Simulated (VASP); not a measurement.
# B2W (P6/mmm) in VASP: further runs, part 2 of 2

VASP 6.6.1.

## Step 3: Single point, PBEsol

This run uses another cell than the first one, of 7.89 Å³/atom, 1.034 times its volume.

Input file INCAR:

```
ALGO = Normal ; EDIFF = 1E-7
ENCUT = 520 ; GGA = PS
ISIF = 2 ; ISMEAR = 0
LASPH = T ; LCHARG = F
LREAL = F ; LWAVE = F
NBANDS = 17 ; NELM = 80
PREC = Accurate ; SIGMA = 0.1
```

Input file KPOINTS:

```
k-points
0
Gamma
  18 18 12
```

Input file POSCAR:

```
B2W
1.0
    2.9317878486      0.0000000000      0.0000000000
   -1.4658939243      2.5390027554      0.0000000000
    0.0000000000      0.0000000000      3.1813953947
B W
2 1
Direct
    0.3333333333      0.6666666667      0.5000000000
    0.6666666667      0.3333333333      0.5000000000
    0.0000000000      0.0000000000      0.0000000000
```

Potentials or basis: VASP PAW PBE potentials, release 64 (B, W_sv).

Launch:

```
$ cat potpaw_PBE.64/B/POTCAR potpaw_PBE.64/W_sv/POTCAR > POTCAR
$ mpirun -np 1 vasp_std > vasp.out
```

OUTCAR:

```text
EDIFF = 1E-7
   ENCUT = 520
   GGA = PS
   ISIF = 2
   ISMEAR = 0
   LASPH = T
   LREAL = F
   NELM = 80
   PREC = Accurate

 ion  position               nearest neighbor table
   1  0.333  0.667  0.500-   2 1.69   2 1.69   2 1.69   3 2.32   3 2.32   3 2.32   3 2.32   3 2.32
                             3 2.32
   2  0.667  0.333  0.500-   1 1.69   1 1.69   1 1.69   3 2.32   3 2.32   3 2.32   3 2.32   3 2.32
                             3 2.32
   3  0.000  0.000  0.000-   1 2.32   2 2.32   1 2.32   2 2.32   2 2.32   2 2.32   1 2.32   1 2.32
                             2 2.32   2 2.32   1 2.32   1 2.32

  LATTYP: Found a hexagonal cell.
 ALAT       =     2.9317878486
 C/A-ratio  =     1.0851383384

  Lattice vectors:

 A1 = (   2.9317878486,   0.0000000000,   0.0000000000)
 A2 = (  -1.4658939243,   2.5390027554,   0.0000000000)
 A3 = (   0.0000000000,   0.0000000000,   3.1813953947)

Analysis of symmetry for initial positions (statically):
=====================================================================
 Subroutine PRICEL returns:
 Original cell was already a primitive cell.

 Routine SETGRP: Setting up the symmetry group for a
 hexagonal supercell.

 Subroutine GETGRP returns: Found 24 space group operations
 (whereof 24 operations were pure point group operations)
 out of a pool of 24 trial point group operations.

The static configuration has the point symmetry D_6h.

Analysis of symmetry for dynamics (positions and initial velocities):
=====================================================================
 Subroutine PRICEL returns:
 Original cell was already a primitive cell.

 Routine SETGRP: Setting up the symmetry group for a
 hexagonal supercell.

 Subroutine GETGRP returns: Found 24 space group operations
 (whereof 24 operations were pure point group operations)
 out of a pool of 24 trial point group operations.

The dynamic configuration has the point symmetry D_6h.

 Subroutine INISYM returns: Found 24 space group operations
 (whereof 24 operations are pure point group operations),
 and found     1 'primitive' translations

----------------------------------------------------------------------------------------

                                     Primitive cell

  volume of cell :      23.6817

  direct lattice vectors                    reciprocal lattice vectors
     2.931787849  0.000000000  0.000000000     0.341088800  0.196927711  0.000000000
    -1.465893924  2.539002755  0.000000000     0.000000000  0.393855421  0.000000000
     0.000000000  0.000000000  3.181395395     0.000000000  0.000000000  0.314327481

  length of vectors
     2.931787849  2.931787849  3.181395395     0.393855421  0.393855421  0.314327481

  position of ions in fractional coordinates (direct lattice)
     0.333333333  0.666666667  0.500000000
     0.666666667  0.333333333  0.500000000
     0.000000000  0.000000000  0.000000000

  ion indices of the primitive-cell ions
   primitive index   ion index
                 1           1
                 2           2
                 3           3

----------------------------------------------------------------------------------------

 KPOINTS: k-points

Automatic generation of k-mesh.
 Grid dimensions read from file:
 generate k-points for:   18   18   12

 Generating k-lattice:

  Cartesian coordinates                     Fractional coordinates (reciprocal lattice)
     0.018949378  0.010940428  0.000000000     0.055555556 -0.000000000  0.000000000
     0.000000000  0.021880857  0.000000000     0.000000000  0.055555556  0.000000000
     0.000000000  0.000000000  0.026193957     0.000000000  0.000000000  0.083333333

  Length of vectors
     0.021880857  0.021880857  0.026193957

  Shift w.r.t. Gamma in fractional coordinates (k-lattice)
     0.000000000  0.000000000  0.000000000

 Subroutine IBZKPT returns following result:
 ===========================================

 Found    259 irreducible k-points:

 Following reciprocal coordinates:
            Coordinates               Weight
  0.000000  0.000000  0.000000      1.000000
  0.055556  0.000000  0.000000      6.000000
  0.111111  0.000000  0.000000      6.000000
  0.166667  0.000000  0.000000      6.000000
  0.222222  0.000000  0.000000      6.000000
  0.277778  0.000000  0.000000      6.000000
[... 16 lines left out ...]
  0.333333  0.111111  0.000000     12.000000
  0.388889  0.111111  0.000000     12.000000
 [... further k-points ...]
   k-points           NKPTS =    259   k-points in BZ     NKDIM =    259   number of bands    NBANDS=     17
   number of dos      NEDOS =    301   number of ions     NIONS =      3
   total plane-waves  NPLWV =  13824
   dimension x,y,z NGX =    24 NGY =   24 NGZ =   24
   dimension x,y,z NGXF=    48 NGYF=   48 NGZF=   48
   ions per type =               2   1
   NGX,Y,Z   is equivalent  to a cutoff of  13.61, 13.61, 12.54 a.u.
   NGXF,Y,Z  is equivalent  to a cutoff of  27.22, 27.22, 25.08 a.u.
 SYSTEM =  unknown system
   PREC   = accura    normal or accurate (medium, high low for compatibility)
   ISTART =      0    job   : 0-new  1-cont  2-samecut
   ICHARG =      2    charge: 1-file 2-atom 10-const
   ISPIN  =      1    spin polarized calculation?
   LNONCOLLINEAR =      F non collinear calculations
   LSORBIT =      F    spin-orbit coupling
   LASPH  =      T    aspherical Exc in radial PAW
   ENCUT  =  520.0 eV  38.22 Ry    6.18 a.u.   5.45  5.45  5.92*2*pi/ulx,y,z
   NELM   =     80;   NELMIN=  2; NELMDL= -5     # of ELM steps
   EDIFF  = 0.1E-06   stopping-criterion for ELM
   LREAL  =      F    real-space projection
   EDIFFG = 0.1E-05   stopping-criterion for IOM
   NSW    =      0    number of steps for IOM
   IBRION =     -1    ionic relax: 0-MD 1-quasi-New 2-CG
   NFREE  =      0    steps in history (QN), initial steepest desc. (CG)
   ISIF   =      2    stress and relaxation
   ISYM   =      2    0-nonsym 1-usesym 2-fastsym
   POTIM  = 0.5000    time-step for ionic-motion
   TEBEG  =    0.0;   TEEND  =   0.0 temperature during run
   PSTRESS=    0.0 pullay stress
   NELECT =      20.0000    total number of electrons
   NUPDOWN=      -1.0000    fix difference up-down
   EMIN   =  10.00;   EMAX   =-10.00  energy-range for DOS
   EFERMI =   0.00;   METHOD = LEGACY
   ISMEAR =     0;   SIGMA  =   0.10  broadening in eV -4-tet -1-fermi 0-gaus
   EFERMI_NEDOS =   21; number of points for ismear=-14 and -15
   IALGO  =     38    algorithm
   IMIX   =      4    mixing-type and parameters
     AMIX     =   0.40;   BMIX     =  1.00
     AMIX_MAG =   1.60;   BMIX_MAG =  1.00
  volume/ion in A,a.u.               =       7.89        53.27
  Fermi-wavevector in a.u.,A,eV,Ry     =   1.547440  2.924237 32.580094  2.394569
  Thomas-Fermi vector in A             =   2.652533
   LORBIT       =      0    0 simple, 1 ext, 2 COOP (PROOUT), +10 PAW based schemes
   GGA     = PS    functional components
   LHFCALC =     F    Hartree Fock is set to
   AEXX    =    0.0000 exact exchange contribution
   IVDW    =     0    specifies the selected vdW correction
   LEPSILON=     F    determine dielectric tensor
   LRPA    =     F    only Hartree local field effects (RPA)
 non-spin polarized calculation
 Gauss-broadening in eV      SIGMA  =   0.10
  energy-cutoff  :      520.00
  volume of cell :       23.68
 maximum number of plane-waves:       666
 NGX is ok and might be reduce to    24
   NGX = 11   NGY = 11   NGZ = 11

 number of electron      19.9999999 magnetization

 Free energy of the ion-electron system (eV)
  ---------------------------------------------------
  ext. energy  EPLUGINS =         0.00000000
  ---------------------------------------------------
  free energy    TOTEN  =       -27.99146689 eV

  energy without entropy =      -27.98546345  energy(sigma->0) =      -27.98846517

 E-fermi :  13.6112     XC(G=0): -14.2104

 val. band max:       13.6090880904   @ k =   0.1111   0.1111   0.2500
 cond. band min:      13.6242692971   @ k =   0.3889   0.2222   0.0000
 fundamental gap:      0.0151812067
 Fermi energy:        13.6112413755

 k-point     1 :       0.0000    0.0000    0.0000
  band No.  band energies     occupation
      1     -61.3993      2.00000
      2     -25.8360      2.00000
      3     -25.3881      2.00000
      4     -25.3881      2.00000
      5      -3.2324      2.00000
      6       7.2035      2.00000
[... 9 lines left out ...]
     16      18.6517      0.00000
     17      21.8089      0.00000
[... 441 lines left out ...]
 k-point    24 :       0.3889    0.1111    0.0000
  band No.  band energies     occupation
      1     -61.3452      2.00000
      2     -26.1223      2.00000
      3     -25.7041      2.00000
      4     -25.6266      2.00000
      5       0.6995      2.00000
      6       2.9227      2.00000
[... 9 lines left out ...]
     16      23.0026      0.00000
     17      27.0364      0.00000

 [... further k-points ...]
[... 5 lines left out ...]
  --------------------------------------------------------------------------------------
  -------------------------------------------------------------------------------------
  Total        5.9061907      5.9061907      5.8867110      0.0000000     -0.0000000      0.0000000
  in kB      399.5808672    399.5808672    398.2629779      0.0000000     -0.0000000      0.0000000
  external PRESSURE =     399.1415708 kB  Pullay stress =       0.0000000 kB

 VOLUME and BASIS-vectors are now :
 -----------------------------------------------------------------------------
  energy-cutoff  :      520.00
  volume of cell :       23.68
      direct lattice vectors                 reciprocal lattice vectors
     2.931787849  0.000000000  0.000000000     0.341088800  0.196927711  0.000000000
    -1.465893924  2.539002755  0.000000000     0.000000000  0.393855421  0.000000000
     0.000000000  0.000000000  3.181395395     0.000000000  0.000000000  0.314327481

 POSITION                                       TOTAL-FORCE (eV/Angst)
 -----------------------------------------------------------------------------------
     -0.00000      1.69267      1.59070         0.000000      0.000000      0.000000
      1.46589      0.84633      1.59070        -0.000000     -0.000000      0.000000
      0.00000      0.00000      0.00000        -0.000000      0.000000      0.000000
 -----------------------------------------------------------------------------------
    total drift:                               -0.000000      0.000000      0.000000

  FREE ENERGIE OF THE ION-ELECTRON SYSTEM (eV)
  ---------------------------------------------------
  free  energy   TOTEN  =       -27.9914668914 eV

  energy  without entropy=      -27.9854634499  energy(sigma->0) =      -27.98846517
```

stdout:

```text
POSCAR found type information on POSCAR B W
 POSCAR found :  2 types and       3 ions
 scaLAPACK will be used
 -----------------------------------------------------------------------------
|                                                                             |
|                                                                             |
|     You enforced a specific xc type in the INCAR file but a different       |
|     I HOPE YOU KNOW WHAT YOU ARE DOING!                                     |
|                                                                             |
 -----------------------------------------------------------------------------

 LDA part: xc-table for (Slater+PW92), standard interpolation
 POSCAR, INCAR and KPOINTS ok, starting setup
 FFT: planning ... GRIDC
 FFT: planning ... GRID_SOFT
 FFT: planning ... GRID
 WAVECAR not read
 entering main loop
```

Wall time 25 s (1 thread of Intel Xeon 6975P-C (Granite Rapids), shared host); peak memory 0.22 GiB.

Results:

| Property | Result |
| --- | --- |
| Free energy | -27.9915 eV |
| Pressure | 39.9 GPa |
| Band gap on the k mesh | none (metal or under the smearing width) |

Caveat: the pressure on the cell as given is tens of GPa; the PAW data sets were made with another functional, which shifts forces and pressure a little. Spin-orbit coupling is left out, which matters for the levels of W.
